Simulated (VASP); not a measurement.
Write the native input for VASP 6.6.1 that does the following.

```
Task                   : work function
Functional             : PBE
Potentials or basis    : VASP PAW PBE potentials, release 64 (Pt, Hf_pv)
Cutoff                 : 520 eV
k mesh                 : 8 × 6 × 1
Occupations            : gaussian, width 0.05 eV
Spin                   : no spin polarisation
Dipole correction      : yes
Further INCAR settings : ALGO = Fast; EDIFF = 1e-06
```

The structure of HfPt lies in POSCAR:

```
HfPt
1.0
    3.3697090200      0.0000000000      0.0000000000
    0.0000000000      4.2631372000      0.0000000000
    0.0000000000      0.0000000000     28.5584578291
Pt Hf
6 6
Direct
    0.0000000000      0.2500000000      0.2626192228
    0.5000000000      0.7500000000      0.3760064907
    0.5000000000      0.2500000000      0.4433063660
    0.0000000000      0.7500000000      0.5566936340
    0.0000000000      0.2500000000      0.6239935093
    0.5000000000      0.7500000000      0.7373807772
    0.5000000000      0.7500000000      0.2803950975
    0.0000000000      0.2500000000      0.3582306161
    0.0000000000      0.7500000000      0.4610822407
    0.5000000000      0.2500000000      0.5389177593
    0.5000000000      0.7500000000      0.6417693839
    0.0000000000      0.2500000000      0.7196049025
```

The cell isn't the ideal one: the (0 1 0) slab of HfPt, cut from the database cell, not relaxed.

The input as run:

INCAR

```
SYSTEM = HfPt
PREC = Accurate
ENCUT = 520
EDIFF = 1E-6
ISMEAR = 0
SIGMA = 0.05
LREAL = .False.
LASPH = .True.
NELM = 80
ALGO = Fast
ISIF = 2
LWAVE = .False.
LCHARG = .True.
LDIPOL = .True.
IDIPOL = 3
DIPOL = 0.5 0.5 0.500
GGA = PE
LELF = .True.
LVHAR = .True.
LVACPOTAV = .True.
```

KPOINTS

```
regular mesh
0
Gamma
  8 6 1
  0 0 0
```

Potentials or basis: VASP PAW PBE potentials, release 64 (Pt, Hf_pv).

Command:

```sh
$ cat potpaw_PBE.64/Pt/POTCAR potpaw_PBE.64/Hf_pv/POTCAR > POTCAR
$ mpirun -np 1 vasp_std > vasp.out
```

Results of the run:

- Largest force: 0.563 eV/Å
- Band gap on the k mesh: none (metal or under the smearing width)
- Work function of the upper face: 4.61 eV
- Work function of the lower face: 4.61 eV

Run time: 19 min on 1 thread of Intel(R) Xeon(R) 6975P-C (Granite Rapids), on a shared host, peak memory 0.73 GiB.
